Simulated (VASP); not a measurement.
# Band gap of BaWO4 at several levels of theory, part 3 of 3

How does the band gap of BaWO4 depend on the functional? The starting structure is a cell with measured lattice constants from the literature and the atomic positions of a computed structure of the Materials Project. The atoms were first relaxed with LDA in that cell, in a run that isn't shown, and the relaxed structure is the one below. Meshes and data sets differ where the inputs say so.

VASP 6.6.1.

Results so far: LDA 4.591 eV; PBE 4.702 eV; r2SCAN 5.126 eV; r2SCAN+U (W d 3.1 eV) 5.422 eV.

## (8) Bands with LDA + spin-orbit coupling

Level of this step: LDA, spin-orbit coupling; plane waves and PAW (W, Ba_sv, O) (VASP).

Spin-orbit coupling is switched on in this step. This run uses a 4×4×4 mesh.

The input, INCAR:

```
SYSTEM = BaWO4
PREC = Accurate
ENCUT = 460
EDIFF = 1E-06
NELM = 100
ISMEAR = 0
SIGMA = 0.03
LREAL = .FALSE.
ALGO = Normal
GGA = CA
LNONCOLLINEAR = .TRUE.
MAGMOM = 0 0 0 0 0 0 0 0 0 0 0 0 0 0 0 0 0 0 0 0 0 0 0 0 0 0 0 0 0 0 0 0 0 0 0 0
NBANDS = 104
GGA_COMPAT = .FALSE.
LASPH = .TRUE.
LSORBIT = .TRUE.
LMAXMIX = 4
LORBIT = 11
LWAVE = .FALSE.
LCHARG = .FALSE.
KPAR = 8
NCORE = 2
```

The input, POSCAR:

```
BaWO4
1.0
   -2.8150000000      2.8150000000      6.3750000000
    2.8150000000     -2.8150000000      6.3750000000
    2.8150000000      2.8150000000     -6.3750000000
W Ba O
2 2 8
Direct
    0.0000000000      0.0000000000      0.0000000000
    0.7500000000      0.2500000000      0.5000000000
    0.5000000000      0.5000000000      0.0000000000
    0.2500000000      0.7500000000      0.5000000000
    0.5974793108      0.2029774943      0.1430022771
    0.7970225057      0.9400247827      0.3945018165
    0.9529774943      0.3099752173      0.1054981835
    0.2044770338      0.8474793108      0.8945018165
    0.5455229662      0.4025206892      0.6054981835
    0.0599752173      0.4544770338      0.8569977229
    0.6900247827      0.7955229662      0.6430022771
    0.1525206892      0.0470225057      0.3569977229
```

The input, KPOINTS:

```
Automatic mesh
0
Gamma
4 4 4
0 0 0
```

The input, KPOINTS_OPT:

```
Line mode
8
Line-mode
Reciprocal
  0.00000000   0.00000000   0.00000000 GAMMA
  0.00000000   0.00000000   0.50000000 X

  0.00000000   0.00000000   0.50000000 X
 -0.09749143   0.09749143   0.50000000 Y

 -0.09749143   0.09749143   0.50000000 Y
 -0.29874571   0.29874571   0.29874571 S

 -0.29874571   0.29874571   0.29874571 S
  0.00000000   0.00000000   0.00000000 GAMMA

  0.00000000   0.00000000   0.00000000 GAMMA
  0.50000000   0.50000000  -0.50000000 Z

  0.50000000   0.50000000  -0.50000000 Z
  0.29874571   0.70125429  -0.29874571 S1

  0.29874571   0.70125429  -0.29874571 S1
  0.00000000   0.50000000   0.00000000 N

  0.00000000   0.50000000   0.00000000 N
  0.25000000   0.25000000   0.25000000 P

  0.25000000   0.25000000   0.25000000 P
  0.50000000   0.50000000  -0.09749143 Y1

  0.50000000   0.50000000  -0.09749143 Y1
  0.50000000   0.50000000  -0.50000000 Z

  0.00000000   0.00000000   0.50000000 X
  0.25000000   0.25000000   0.25000000 P
```

Potentials, in the order of the species: W, Ba_sv and O (LDA family, release 64).

On the command line:

```bash
mpirun -np 16 vasp_ncl
```

Numbers of over 12 decimals in the logs are rounded to 6 here.

The log of the run:

```text
[banner, memory and clock lines left out]
running   16 mpi-ranks, on    1 nodes
[...]
LDA part: xc-table for (Slater(with rela. corr.)+CA(PZ))
 , standard interpolation
 POSCAR, INCAR and KPOINTS ok, starting setup
[...]
entering main loop
       N       E                     dE             d eps       ncg     rms          rms(c)
DAV:   1     0.498419964856E+03    0.49842E+03   -0.37866E+04  2944   0.129E+03
DAV:   2    -0.880383265894E+02   -0.58646E+03   -0.56615E+03  3784   0.315E+02
DAV:   3    -0.131095834675E+03   -0.43058E+02   -0.42766E+02  3480   0.909E+01
DAV:   4    -0.132503867000E+03   -0.14080E+01   -0.14058E+01  4504   0.142E+01
[...]
DAV:  13    -0.110505745808E+03    0.19950E-04   -0.83033E-05  3808   0.370E-02    0.299E-02
DAV:  14    -0.110505745894E+03   -0.85529E-07   -0.28107E-05  3592   0.249E-02    0.977E-03
DAV:  15    -0.110505746886E+03   -0.99210E-06   -0.41527E-06  3400   0.911E-03
   1 F= -.11050575E+03 E0= -.11050575E+03  d E =-.212700E-12  mag=     0.0000    -0.0000    -0.0000
 Start KPOINTS_OPT (optional k-point list driver)
k-point batch [1-14\88]
       N       E                     dE             ncg
DAV:   1     0.289222167155E+03   -0.17968E+05     2912
DAV:   2    -0.730231223139E+04   -0.75915E+04     3744
DAV:   3    -0.790783464932E+04   -0.60552E+03     3560
DAV:   4    -0.793011667323E+04   -0.22282E+02     4496
DAV:   5    -0.793056642409E+04   -0.44975E+00     3960
DAV:   6    -0.793057460790E+04   -0.81838E-02     4504
DAV:   7    -0.793057485879E+04   -0.25089E-03     3896
DAV:   8    -0.793057486493E+04   -0.61346E-05     3368
DAV:   9    -0.793057486512E+04   -0.19588E-06     2296
[...]
k-point batch [85-88\88]
       N       E                     dE             ncg
DAV:   1     0.146716289176E+05   -0.74210E+04      832
DAV:   2     0.125040780425E+05   -0.21676E+04     1064
DAV:   3     0.123312067361E+05   -0.17287E+03     1032
DAV:   4     0.123248061012E+05   -0.64006E+01     1280
DAV:   5     0.123247105492E+05   -0.95552E-01     1160
DAV:   6     0.123247084548E+05   -0.20944E-02     1256
DAV:   7     0.123247084077E+05   -0.47094E-04     1152
DAV:   8     0.123247084058E+05   -0.18214E-05      880
DAV:   9     0.123247084058E+05   -0.59514E-07      680
```

The job ended after 7.1 min (16 MPI ranks of Intel Xeon Platinum 8259CL at 2.50GHz (Skylake/Cascade Lake), shared host; peak memory 12 GiB).

From OUTCAR (step 8):

```text
  Total       -4.6070723     -4.6070723     -5.3192627      0.0000000     -0.0000000      0.0000000
  in kB      -36.5290714    -36.5290714    -42.1759666      0.0000001     -0.0000000      0.0000000
  external PRESSURE =     -38.4113698 kB  Pullay stress =       0.0000000 kB

 POSITION                                       TOTAL-FORCE (eV/Angst)
 -----------------------------------------------------------------------------------
      0.00000      0.00000      0.00000         0.000000     -0.000000     -0.000000
     -0.00000      2.81500      3.18750         0.000000     -0.000000     -0.000000
      0.00000      0.00000      6.37500         0.000000     -0.000000     -0.000000
      2.81500     -0.00000      3.18750         0.000000     -0.000000     -0.000000
     -0.70797      1.51307      4.19127         0.008068      0.013385     -0.035144
      1.51307      0.70797      8.55873         0.013385     -0.008068      0.035144
     -1.51307      2.10703      7.37877        -0.013385      0.008068     -0.035144
      4.32807      0.70797      1.00377         0.013385     -0.008068     -0.035144
      1.30193      2.10703      2.18373        -0.013385      0.008068      0.035144
      3.52297      1.30193     -2.18373        -0.008068     -0.013385     -0.035144
      2.10703      1.51307      5.37123         0.008068      0.013385      0.035144
      0.70797      1.30193     -1.00377        -0.008068     -0.013385      0.035144
 -----------------------------------------------------------------------------------
    total drift:                               -0.000000      0.000000     -0.000000

  FREE ENERGIE OF THE ION-ELECTRON SYSTEM (eV)
  ---------------------------------------------------
[...]
1       -0.000   0.000   0.000   0.000
    2       -0.000   0.000   0.000   0.000
    3        0.000   0.000   0.000   0.000
    4        0.000  -0.000   0.000   0.000
    5        0.000   0.000   0.000   0.000
    6       -0.000  -0.000   0.000  -0.000
    7       -0.000  -0.000   0.000  -0.000
    8        0.000   0.000   0.000   0.000
    9        0.000   0.000   0.000   0.000
   10       -0.000  -0.000   0.000  -0.000
   11       -0.000  -0.000   0.000  -0.000
   12        0.000   0.000   0.000   0.000
--------------------------------------------------
tot         -0.000   0.000   0.000   0.000

 magnetization (y)
# of ion       s       p       d       tot
------------------------------------------
    1        0.000  -0.000  -0.000  -0.000
    2        0.000  -0.000  -0.000  -0.000
    3        0.000   0.000   0.000   0.000
    4       -0.000   0.000   0.000  -0.000
    5        0.000   0.000   0.000   0.000
    6        0.000   0.000   0.000   0.000
    7        0.000   0.000   0.000   0.000
    8       -0.000  -0.000   0.000  -0.000
    9       -0.000  -0.000   0.000  -0.000
   10       -0.000  -0.000   0.000  -0.000
   11       -0.000  -0.000   0.000  -0.000
   12        0.000   0.000   0.000   0.000
--------------------------------------------------
tot         -0.000  -0.000  -0.000  -0.000

 magnetization (z)
# of ion       s       p       d       tot
------------------------------------------
    1        0.000   0.000   0.000   0.000
    2        0.000   0.000   0.000   0.000
    3       -0.000  -0.000   0.000  -0.000
    4       -0.000  -0.000   0.000  -0.000
    5       -0.000  -0.000   0.000  -0.000
    6       -0.000  -0.000   0.000  -0.000
    7       -0.000  -0.000   0.000  -0.000
    8       -0.000  -0.000   0.000  -0.000
    9       -0.000  -0.000   0.000  -0.000
   10       -0.000  -0.000   0.000  -0.000
   11       -0.000  -0.000   0.000  -0.000
   12       -0.000  -0.000   0.000  -0.000
--------------------------------------------------
tot         -0.000  -0.000   0.000  -0.000

[... 1 part as in an earlier step ...]

[... 2 further parts left out ...]
[key lines of the parts left out:]
E-fermi :   0.0049
```

LDA + spin-orbit coupling gives a least gap of 4.535 eV, and a least direct gap of 4.574 eV. The least gap is -0.056 eV from that of LDA, on another mesh, which alone can move a gap by some hundredths of an eV.

## (9) Bands with r2SCAN + spin-orbit coupling

This run uses a 4×4×4 mesh.

Changes to INCAR since step 8:

```diff
@@ -9,3 +9,4 @@
 ALGO = Normal
-GGA = CA
+METAGGA = R2SCAN
+LASPH = .TRUE.
 LNONCOLLINEAR = .TRUE.
@@ -14,3 +15,2 @@
 GGA_COMPAT = .FALSE.
-LASPH = .TRUE.
 LSORBIT = .TRUE.
```

POSCAR is that of step 8.

KPOINTS is that of step 8.

KPOINTS_OPT is that of step 8.

The projector-augmented-wave data sets are W, Ba_sv and O (PBE family, release 64).

On the command line:

```bash
mpirun -np 16 vasp_ncl
```

The log of the run:

```text
[banner, memory and clock lines left out]
running   16 mpi-ranks, on    1 nodes
[...]
[... a notice as in an earlier step ...]

 LDA part: xc-table for (None), standard interpolation
 POSCAR, INCAR and KPOINTS ok, starting setup
[...]
entering main loop
       N       E                     dE             d eps       ncg     rms          rms(c)
DAV:   1     0.380707242784E+03    0.38071E+03   -0.38824E+04  2944   0.133E+03
DAV:   2    -0.233258914961E+03   -0.61397E+03   -0.59185E+03  3816   0.334E+02
DAV:   3    -0.280821573778E+03   -0.47563E+02   -0.47205E+02  3496   0.101E+02
DAV:   4    -0.282629473036E+03   -0.18079E+01   -0.18044E+01  4520   0.181E+01
[...]
DAV:  12    -0.238021650894E+03   -0.57149E-04   -0.11417E-03  3520   0.220E-01    0.370E-02
DAV:  13    -0.238021660807E+03   -0.99128E-05   -0.71981E-05  3672   0.335E-02    0.247E-02
DAV:  14    -0.238021660945E+03   -0.13886E-06   -0.47665E-06  3368   0.115E-02
   1 F= -.23802166E+03 E0= -.23802166E+03  d E =-.696442E-15  mag=    -0.0000     0.0000    -0.0000
 Start KPOINTS_OPT (optional k-point list driver)
k-point batch [1-14\88]
       N       E                     dE             ncg
DAV:   1     0.360922598064E+03   -0.17897E+05     2912
DAV:   2    -0.778225682401E+04   -0.81432E+04     3776
DAV:   3    -0.842738493629E+04   -0.64513E+03     3568
DAV:   4    -0.844916750205E+04   -0.21783E+02     4368
DAV:   5    -0.844960919134E+04   -0.44169E+00     3920
DAV:   6    -0.844961795121E+04   -0.87599E-02     4392
DAV:   7    -0.844961817032E+04   -0.21911E-03     3896
DAV:   8    -0.844961817569E+04   -0.53654E-05     3328
DAV:   9    -0.844961817582E+04   -0.13663E-06     2336
[...]
k-point batch [85-88\88]
       N       E                     dE             ncg
DAV:   1     0.146906731835E+05   -0.74020E+04      832
DAV:   2     0.123686503812E+05   -0.23220E+04     1064
DAV:   3     0.121829637545E+05   -0.18569E+03     1032
```

Run time: 31 min. Hardware: 16 MPI ranks.

The run was stopped at its time limit.

## (10) Bands with TB-mBJ + spin-orbit coupling

This run uses a 4×4×4 mesh.

Changes to INCAR since step 9:

```diff
@@ -4,3 +4,3 @@
 EDIFF = 1E-06
-NELM = 100
+NELM = 150
 ISMEAR = 0
@@ -9,3 +9,3 @@
 ALGO = Normal
-METAGGA = R2SCAN
+METAGGA = MBJ
 LASPH = .TRUE.
```

POSCAR is that of step 9.

KPOINTS is that of step 9.

KPOINTS_OPT is that of step 9.

On the command line:

```bash
mpirun -np 16 vasp_ncl
```

The log of the run:

```text
[... set-up lines as in an earlier step ...]
 entering main loop
       N       E                     dE             d eps       ncg     rms          rms(c)
DAV:   1     0.310430733185E+04    0.31043E+04   -0.38014E+04  2928   0.129E+03
DAV:   2     0.248851017509E+04   -0.61580E+03   -0.59512E+03  3824   0.330E+02
DAV:   3     0.244077276693E+04   -0.47737E+02   -0.47412E+02  3496   0.101E+02
DAV:   4     0.243904051048E+04   -0.17323E+01   -0.17287E+01  4536   0.175E+01
[...]
DAV:  92    -0.419972875455E+03   -0.28969E+04   -0.29211E+04  3480   0.153E+03    0.809E+01
DAV:  93     0.250088633567E+04    0.29209E+04   -0.44847E+03  4256   0.231E+02    0.249E+01
DAV:  94     0.247293212113E+04   -0.27954E+02   -0.67318E+02  4344   0.979E+01BRMIX: very serious problems
 the old and the new charge density differ
 old charge density:    80.00013 new   80.03995
BRMIX: very serious problems
 the old and the new charge density differ
 old charge density:    80.00013 new   80.03995
BRMIX: very serious problems
 the old and the new charge density differ
[...]
BRMIX: very serious problems
 the old and the new charge density differ
 old charge density:    79.76022 new   80.10104
BRMIX: very serious problems
 the old and the new charge density differ
 old charge density:    79.76022 new   80.10104
BRMIX: very serious problems
 the old and the new charge density differ
 old charge density:    79.76022 new   80.10104
BRMIX: very serious problems
 the old and the new charge density differ
 old charge density:    79.76022 new   80.10104
BRMIX: very serious problems
 the old and the new charge density differ
 old charge density:    79.76022 new   80.10104
    0.152E+01
 hard stop encountered!  aborting job ...
 [... a notice as in an earlier step ...]

 soft stop encountered!  aborting job ...
   1 F= 0.24446616E+04 E0= 0.24446630E+04  d E =-.282835E-02  mag=     0.0000    -0.0000    -0.1820
 Start KPOINTS_OPT (optional k-point list driver)
k-point batch [1-14\88]
       N       E                     dE             ncg
DAV:   1     0.647436800313E+04   -0.11783E+05     2912
DAV:   2    -0.271298514444E+04   -0.91874E+04     3936
DAV:   3    -0.355003267365E+04   -0.83705E+03     3656
DAV:   4    -0.359370464484E+04   -0.43672E+02     4344
DAV:   5    -0.359484833434E+04   -0.11437E+01     3656
DAV:   6    -0.359489979876E+04   -0.51464E-01     4456
DAV:   7    -0.359490074491E+04   -0.94616E-03     3712
```

Elapsed: 31 min, on 16 MPI ranks.

The run was stopped at its time limit; its electronic loop was diverging by then, so more time would not have helped.

## (11) The runs compared

```csv
level,ended,gap (eV),least direct gap (eV),mesh,core minutes
LDA,converged,4.591,4.626,6×6×6,87.0
PBE,converged,4.702,4.728,6×6×6,93.1
r2SCAN,converged,5.126,5.151,6×6×6,277.0
TB-mBJ,stopped by VASP,-,-,6×6×6,215.0
LDA+U (W d 6.2 eV),crashed,-,-,6×6×6,242.0
r2SCAN+U (W d 3.1 eV),converged,5.422,5.492,6×6×6,183.0
LDA + spin-orbit coupling,converged,4.535,4.574,4×4×4,113.0
r2SCAN + spin-orbit coupling,cut off by time,-,-,4×4×4,496.0
TB-mBJ + spin-orbit coupling,cut off by time,-,-,4×4×4,496.0
```

Core minutes are wall time times ranks of the run shown, on a shared host.

## (12) Results

| Quantity | Value |
| --- | --- |
| gap, LDA | 4.591 eV |
| gap, PBE | 4.702 eV |
| gap, r2SCAN | 5.126 eV |
| gap, r2SCAN+U (W d 3.1 eV) | 5.422 eV |
| gap, LDA + spin-orbit coupling | 4.535 eV |

What this shows: Without spin-orbit coupling the gap of BaWO4 runs from 4.591 eV (LDA) to 5.422 eV (r2SCAN+U (W d 3.1 eV)). Spin-orbit coupling changes the LDA gap by -0.056 eV, on another mesh, which alone can move a gap by some hundredths of an eV. These are gaps between Kohn-Sham or generalised Kohn-Sham levels of a static lattice, without excitons or temperature. No result to use came from TB-mBJ, LDA+U (W d 6.2 eV), r2SCAN + spin-orbit coupling and TB-mBJ + spin-orbit coupling. Further runs on this material are not shown.

[Lines on the potential files, build, host, timing and source positions are cut from VASP's logs without a mark.]

[Logs are printed without paths, hosts, clocks, repeated set-up lines and the standing remarks that a program may print on its own settings, such as how far it seeks lower states.]

[Hosts, paths, dates, database ids (printed as entryN), source tags and the programs' standing remarks are cut or masked in the printed files.]
